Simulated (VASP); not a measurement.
Calculation: PBEsol GGA, VASP's PBE PAW potentials (set 64) (plane waves; VASP). For the first row: Numerical set-up: 520 eV cut-off, 9×9×9 Γ-centred mesh, first-order Methfessel-Paxton smearing of 0.10 eV, potentials Cs_sv.

```
system    energy (eV/atom)
--------  ----------------
Cs (bcc)           -0.9436
Cs atom            -0.1802
```

The atom is spin-polarised with one unpaired electron, in a 12 × 12.5 × 13 Å box at Γ. The wide 6s orbital still overlaps its periodic images there, which lowers the atom's energy and makes the cohesive energy somewhat too small, so part of any difference from measurement comes from the box. No zero-point energy is added.

Q: Using the two energies in the table, work out the cohesive energy per atom of bcc Cs. How does it compare with the measured value?

A: The references average (1×(-0.1802))/1 = -0.1802 eV, so the cohesive energy is -0.1802 − (-0.9436) = 0.763 eV/atom. Measured: 0.810 eV/atom at 0 K (as given by Daniel Mejia-Rodriguez et al., Physical Review B (2018), arXiv:1807.09216; static lattice: zero-point vibration energy added).

The compound is Cs in the bcc structure.
